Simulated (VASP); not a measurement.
# BeNi (Pm-3m) in VASP: further runs, part 3 of 3

VASP 6.6.1.

### Step 4. Vibrations by perturbation theory, PBEsol (8.79 Å³/atom)

This run uses another cell than the first one, of 8.79 Å³/atom.

INCAR

```
ALGO = Normal
EDIFF = 1E-8
ENCUT = 520
GGA = PS
IBRION = 8
ISIF = 2
ISMEAR = -1
LASPH = T
LCHARG = F
LREAL = F
LWAVE = F
NBANDS = 13
NELM = 80
NSW = 1
PREC = Accurate
SIGMA = 0.05
```

KPOINTS

```
k-points
0
Gamma
  16 16 16
```

POSCAR

```
BeNi
1.0
    2.6004113146      0.0000000000      0.0000000000
    0.0000000000      2.6004113146      0.0000000000
    0.0000000000      0.0000000000      2.6004113146
Be Ni
1 1
Direct
    0.0000000000      0.0000000000      0.0000000000
    0.5000000000      0.5000000000      0.5000000000
```

Potentials or basis: VASP PAW PBE potentials, release 64 (Be, Ni).

On the command line:

```
$ cat potpaw_PBE.64/Be/POTCAR potpaw_PBE.64/Ni/POTCAR > POTCAR
$ mpirun -np 1 vasp_std > vasp.out
```

OUTCAR:

```text
EDIFF = 1E-8
   ENCUT = 520
   GGA = PS
   IBRION = 8
   ISIF = 2
   ISMEAR = -1
   LASPH = T
   LREAL = F
   NELM = 80
   NSW = 1
   PREC = Accurate

 ion  position               nearest neighbor table
   1  0.000  0.000  0.000-   2 2.25   2 2.25   2 2.25   2 2.25   2 2.25   2 2.25   2 2.25   2 2.25

   2  0.500  0.500  0.500-   1 2.25   1 2.25   1 2.25   1 2.25   1 2.25   1 2.25   1 2.25   1 2.25

  LATTYP: Found a simple cubic cell.
 ALAT       =     2.6004113146

  Lattice vectors:

 A1 = (   2.6004113146,   0.0000000000,   0.0000000000)
 A2 = (   0.0000000000,   2.6004113146,   0.0000000000)
 A3 = (   0.0000000000,   0.0000000000,   2.6004113146)

Analysis of symmetry for initial positions (statically):
=====================================================================
 Subroutine PRICEL returns:
 Original cell was already a primitive cell.

 Routine SETGRP: Setting up the symmetry group for a
 simple cubic supercell.

 Subroutine GETGRP returns: Found 48 space group operations
 (whereof 48 operations were pure point group operations)
 out of a pool of 48 trial point group operations.

The static configuration has the point symmetry O_h .

Analysis of symmetry for dynamics (positions and initial velocities):
=====================================================================
 Subroutine PRICEL returns:
 Original cell was already a primitive cell.

 Routine SETGRP: Setting up the symmetry group for a
 simple cubic supercell.

 Subroutine GETGRP returns: Found 48 space group operations
 (whereof 48 operations were pure point group operations)
 out of a pool of 48 trial point group operations.

The dynamic configuration has the point symmetry O_h .

 Subroutine INISYM returns: Found 48 space group operations
 (whereof 48 operations are pure point group operations),
 and found     1 'primitive' translations

----------------------------------------------------------------------------------------

                                     Primitive cell

  volume of cell :      17.5843

  direct lattice vectors                    reciprocal lattice vectors
     2.600411315  0.000000000  0.000000000     0.384554549  0.000000000  0.000000000
     0.000000000  2.600411315  0.000000000     0.000000000  0.384554549  0.000000000
     0.000000000  0.000000000  2.600411315     0.000000000  0.000000000  0.384554549

  length of vectors
     2.600411315  2.600411315  2.600411315     0.384554549  0.384554549  0.384554549

  position of ions in fractional coordinates (direct lattice)
     0.000000000  0.000000000  0.000000000
     0.500000000  0.500000000  0.500000000

  ion indices of the primitive-cell ions
   primitive index   ion index
                 1           1
                 2           2

----------------------------------------------------------------------------------------

[... 496 lines left out ...]
      1       2.5530      2.00000
      2       4.0471      2.00000
      3       5.9100      2.00000
      4       6.6842      2.00000
      5       6.6878      2.00000
      6       7.6246      2.00000
      7       8.9427      1.20850
      8      18.8070      0.00000
      9      20.6283      0.00000
     10      22.1510      0.00000
     11      26.0096      0.00000
     12      26.1950      0.00000
     13      28.9771      0.00000

 [... further k-points ...]

------------------------ aborting loop because EDIFF is reached ----------------------------------------

  FORCE on cell =-STRESS in cart. coord.  units (eV):
  Direction    XX          YY          ZZ          XY          YZ          ZX
  --------------------------------------------------------------------------------------
  -------------------------------------------------------------------------------------
  Total       -0.3819814     -0.3819814     -0.3819814      0.0000000      0.0000000      0.0000000
  in kB      -34.8037987    -34.8037987    -34.8037987      0.0000000      0.0000000      0.0000000
  external PRESSURE =     -34.8037987 kB  Pullay stress =       0.0000000 kB

 VOLUME and BASIS-vectors are now :
 -----------------------------------------------------------------------------
  energy-cutoff  :      520.00
  volume of cell :       17.58
      direct lattice vectors                 reciprocal lattice vectors
     2.600411315  0.000000000  0.000000000     0.384554549  0.000000000  0.000000000
     0.000000000  2.600411315  0.000000000     0.000000000  0.384554549  0.000000000
     0.000000000  0.000000000  2.600411315     0.000000000  0.000000000  0.384554549

 POSITION                                       TOTAL-FORCE (eV/Angst)
 -----------------------------------------------------------------------------------
      0.00000      0.00000      0.00000         0.000000      0.000000      0.000000
      1.30021      1.30021      1.30021         0.000000      0.000000      0.000000
 -----------------------------------------------------------------------------------
    total drift:                               -0.000000      0.000000     -0.000000

  FREE ENERGIE OF THE ION-ELECTRON SYSTEM (eV)
  ---------------------------------------------------
  free  energy   TOTEN  =       -11.1165936467 eV

  energy  without entropy=      -11.1084293473  energy(sigma->0) =      -11.11251150

[... ionic steps 2 to 3 ...]

--------------------------------------- Ionic step        4  -------------------------------------------

------------------------ aborting loop because EDIFF is reached ----------------------------------------

[... ionic steps 5 to 6 ...]

--------------------------------------- Ionic step        7  -------------------------------------------

 Free energy of the ion-electron system (eV)
  ---------------------------------------------------
  ---------------------------------------------------
  free energy    TOTEN  =        -0.18136366 eV

  energy without entropy =       -0.18136366

------------------------ aborting loop because EDIFF is reached ----------------------------------------

 INTERNAL STRAIN TENSOR  FOR ION    2  DIRECTION 1   (eV/Angst):
 -----------------------------------------------------------------------------
     0.02957  0.00000  0.00000
     0.00000  0.00481 -0.00000
    -0.00000 -0.00000  0.00481

 INTERNAL STRAIN TENSOR FOR ION    2 for displacements in x,y,z  (eV/Angst):
          X           Y           Z          XY          YZ          ZX
  --------------------------------------------------------------------------------
  x     0.00000     0.00000     0.00000     0.00000     0.00000     0.00000
  y     0.00000     0.00000     0.00000     0.00000     0.00000     0.00000
  z     0.00000     0.00000     0.00000     0.00000     0.00000     0.00000

 SECOND DERIVATIVES (NOT SYMMETRIZED)
 ------------------------------------
               1X          1Y          1Z          2X          2Y          2Z
  1X    -6.759158   -0.000000    0.000000    6.759158    0.000000   -0.000000
  1Y    -0.000000   -6.759158    0.000000    0.000000    6.759158   -0.000000
  1Z    -0.000000   -0.000000   -6.759158    0.000000    0.000000    6.759158
  2X     6.769919    0.000000    0.000000   -6.769919    0.000000   -0.000000
  2Y     0.000000    6.769919    0.000000   -0.000000   -6.769919   -0.000000
  2Z    -0.000000    0.000000    6.769919    0.000000   -0.000000   -6.769919

 Eigenvectors and eigenvalues of the dynamical matrix
 ----------------------------------------------------

   1 f  =   14.542205 THz    91.371370 2PiTHz  485.075754 cm-1    60.141701 meV
             X         Y         Z           dx          dy          dz
      0.000000  0.000000  0.000000     0.000000    0.000000   -0.930962
      1.300206  1.300206  1.300206     0.000000    0.000000    0.365115
[... 21 lines left out ...]
   6 f/i=    0.003932 THz     0.024704 2PiTHz    0.131148 cm-1     0.016260 meV
             X         Y         Z           dx          dy          dz
      0.000000  0.000000  0.000000    -0.012845    0.352049    0.095946
      1.300206  1.300206  1.300206    -0.032752    0.897647    0.244640

--------------------------------------------------------------------------------------------------------

 ELASTIC MODULI CONTR FROM IONIC RELAXATION (kBar)
 Direction    XX          YY          ZZ          XY          YZ          ZX
 --------------------------------------------------------------------------------
 XX           0.0000      0.0000      0.0000      0.0000      0.0000      0.0000
 YY           0.0000      0.0000      0.0000      0.0000      0.0000      0.0000
 ZZ           0.0000      0.0000      0.0000      0.0000      0.0000      0.0000
 XY           0.0000      0.0000      0.0000      0.0000      0.0000      0.0000
 YZ           0.0000      0.0000      0.0000      0.0000      0.0000      0.0000
 ZX           0.0000      0.0000      0.0000      0.0000      0.0000      0.0000
 --------------------------------------------------------------------------------
```

OSZICAR:

```text
N       E                     dE             d eps       ncg     rms          rms(c)
DAV:   1     0.358261266722E+02    0.35826E+02   -0.60748E+03  4346   0.117E+03
DAV:   2    -0.123028762759E+02   -0.48129E+02   -0.44276E+02  4400   0.189E+02
DAV:   3    -0.139177663477E+02   -0.16149E+01   -0.16042E+01  5275   0.399E+01
DAV:   4    -0.139304359284E+02   -0.12670E-01   -0.12667E-01  4738   0.328E+00
[... 40 lines left out ...]
RMM:   9    -0.181363699993E+00   -0.53692E-06   -0.68008E-09 20230   0.290E-04    0.253E-05
RMM:  10    -0.181363748395E+00   -0.48402E-07   -0.50953E-09 20800   0.958E-05    0.969E-06
RMM:  11    -0.181363666425E+00    0.81970E-07   -0.51570E-09 21107   0.453E-05    0.295E-06
RMM:  12    -0.181363663554E+00    0.28712E-08   -0.51779E-09 20397   0.322E-05    0.120E-06
 Linear response finished
```

stdout:

```text
POSCAR found type information on POSCAR BeNi
 POSCAR found :  2 types and       2 ions
 scaLAPACK will be used
 -----------------------------------------------------------------------------
|                                                                             |
|                                                                             |
|     You enforced a specific xc type in the INCAR file but a different       |
|     I HOPE YOU KNOW WHAT YOU ARE DOING!                                     |
|                                                                             |
 -----------------------------------------------------------------------------

 LDA part: xc-table for (Slater+PW92), standard interpolation
 POSCAR, INCAR and KPOINTS ok, starting setup
 FFT: planning ... GRIDC
 FFT: planning ... GRID_SOFT
 FFT: planning ... GRID
 WAVECAR not read
 entering main loop
 Linear response reoptimize wavefunctions to high precision
 Linear response DOF=           2
 Linear response progress:
 first order change of Fermi-energy  -0.34659E-03
 force on displaced ion       1 direction 1 :  -6.759   0.000   0.000
 Linear response progress:
 first order change of Fermi-energy   0.25995E-02
 force on displaced ion       2 direction 1 :  -6.770  -0.000  -0.000
 Linear response finished
```

Wall time 4.7 min (1 thread of Intel Xeon 8259CL, shared host); peak memory 0.34 GiB.

What came out:

* Highest phonon frequency at Γ: 485 cm⁻¹

Phonon frequencies in cm⁻¹ (negative: imaginary):
| q point | frequencies |
| --- | --- |
| (0.000, 0.000, 0.000) | 0 0 0 485 485 485 |

Caveat: the cell stands under pressure or tension, which shifts response properties; the PAW data sets were made with another functional, which shifts forces and pressure a little.

### Step 5. Vibrations by perturbation theory, PBEsol (8.79 Å³/atom)

This run uses another cell than the first one, of 8.79 Å³/atom.

INCAR

```
SYSTEM = BeNi
ALGO = Normal
EDIFF = 1E-8
ENCUT = 520
GGA = PS
IBRION = 8
ISIF = 2
ISMEAR = -1
LASPH = .True.
LCHARG = .True.
LREAL = .False.
LWAVE = .False.
NELM = 80
NSW = 1
PREC = Accurate
SIGMA = 0.05
```

KPOINTS

```
k-points
0
Gamma
  16 16 16
  0 0 0
```

POSCAR is that of step 4.

Potentials or basis: VASP PAW PBE potentials, release 64 (Be, Ni).

On the command line:

```
$ cat potpaw_PBE.64/Be/POTCAR potpaw_PBE.64/Ni/POTCAR > POTCAR
$ mpirun -np 1 vasp_std > vasp.out
```

OUTCAR:

```text
SYSTEM = BeNi
   EDIFF = 1E-8
   ENCUT = 520
   GGA = PS
   IBRION = 8
   ISIF = 2
   ISMEAR = -1
   LASPH = .True.
   LREAL = .False.
   NELM = 80
   NSW = 1
   PREC = Accurate

 ion  position               nearest neighbor table
   1  0.000  0.000  0.000-   2 2.25   2 2.25   2 2.25   2 2.25   2 2.25   2 2.25   2 2.25   2 2.25

   2  0.500  0.500  0.500-   1 2.25   1 2.25   1 2.25   1 2.25   1 2.25   1 2.25   1 2.25   1 2.25

  LATTYP: Found a simple cubic cell.
 ALAT       =     2.6004113146

  Lattice vectors:

 A1 = (   2.6004113146,   0.0000000000,   0.0000000000)
 A2 = (   0.0000000000,   2.6004113146,   0.0000000000)
 A3 = (   0.0000000000,   0.0000000000,   2.6004113146)

Analysis of symmetry for initial positions (statically):
=====================================================================
 Subroutine PRICEL returns:
[... 544 lines left out ...]

 INTERNAL STRAIN TENSOR  FOR ION    2  DIRECTION 1   (eV/Angst):
 -----------------------------------------------------------------------------
     0.02953  0.00000 -0.00000
     0.00000  0.00481  0.00000
    -0.00000  0.00000  0.00481

 INTERNAL STRAIN TENSOR FOR ION    2 for displacements in x,y,z  (eV/Angst):
          X           Y           Z          XY          YZ          ZX
  --------------------------------------------------------------------------------
  x     0.00000     0.00000     0.00000     0.00000     0.00000     0.00000
  y     0.00000     0.00000     0.00000     0.00000     0.00000     0.00000
  z     0.00000     0.00000     0.00000     0.00000     0.00000     0.00000

 SECOND DERIVATIVES (NOT SYMMETRIZED)
 ------------------------------------
               1X          1Y          1Z          2X          2Y          2Z
  1X    -6.759251    0.000000    0.000000    6.759251   -0.000000   -0.000000
  1Y     0.000000   -6.759251    0.000000   -0.000000    6.759251   -0.000000
  1Z    -0.000000   -0.000000   -6.759251    0.000000    0.000000    6.759251
  2X     6.769750   -0.000000   -0.000000   -6.769750    0.000000    0.000000
  2Y    -0.000000    6.769750   -0.000000    0.000000   -6.769750    0.000000
  2Z    -0.000000   -0.000000    6.769750    0.000000    0.000000   -6.769750

 Eigenvectors and eigenvalues of the dynamical matrix
 ----------------------------------------------------

   1 f  =   14.542268 THz    91.371764 2PiTHz  485.077842 cm-1    60.141960 meV
             X         Y         Z           dx          dy          dz
      0.000000  0.000000  0.000000     0.930965   -0.000000    0.000000
      1.300206  1.300206  1.300206    -0.365109    0.000000    0.000000
[... 21 lines left out ...]
   6 f/i=    0.003836 THz     0.024102 2PiTHz    0.127954 cm-1     0.015864 meV
             X         Y         Z           dx          dy          dz
      0.000000  0.000000  0.000000     0.000000    0.000000   -0.365109
      1.300206  1.300206  1.300206    -0.000000    0.000000   -0.930965

--------------------------------------------------------------------------------------------------------

 ELASTIC MODULI CONTR FROM IONIC RELAXATION (kBar)
 Direction    XX          YY          ZZ          XY          YZ          ZX
 --------------------------------------------------------------------------------
 XX           0.0000      0.0000      0.0000      0.0000      0.0000      0.0000
 YY           0.0000      0.0000      0.0000      0.0000      0.0000      0.0000
 ZZ           0.0000      0.0000      0.0000      0.0000      0.0000      0.0000
 XY           0.0000      0.0000      0.0000      0.0000      0.0000      0.0000
 YZ           0.0000      0.0000      0.0000      0.0000      0.0000      0.0000
 ZX           0.0000      0.0000      0.0000      0.0000      0.0000      0.0000
 --------------------------------------------------------------------------------
```

Run time: 4 min. Hardware: 1 thread of Intel Xeon 8259CL, shared host; peak memory 0.31 GiB.

Results:

```
Highest phonon frequency at Γ : 485 cm⁻¹
```

Phonon frequencies in cm⁻¹ (negative: imaginary):
```csv
q point,frequencies
"(0.000, 0.000, 0.000)",0 0 0 485 485 485
```

Caveat: the cell stands under pressure or tension, which shifts response properties; the PAW data sets were made with another functional, which shifts forces and pressure a little.
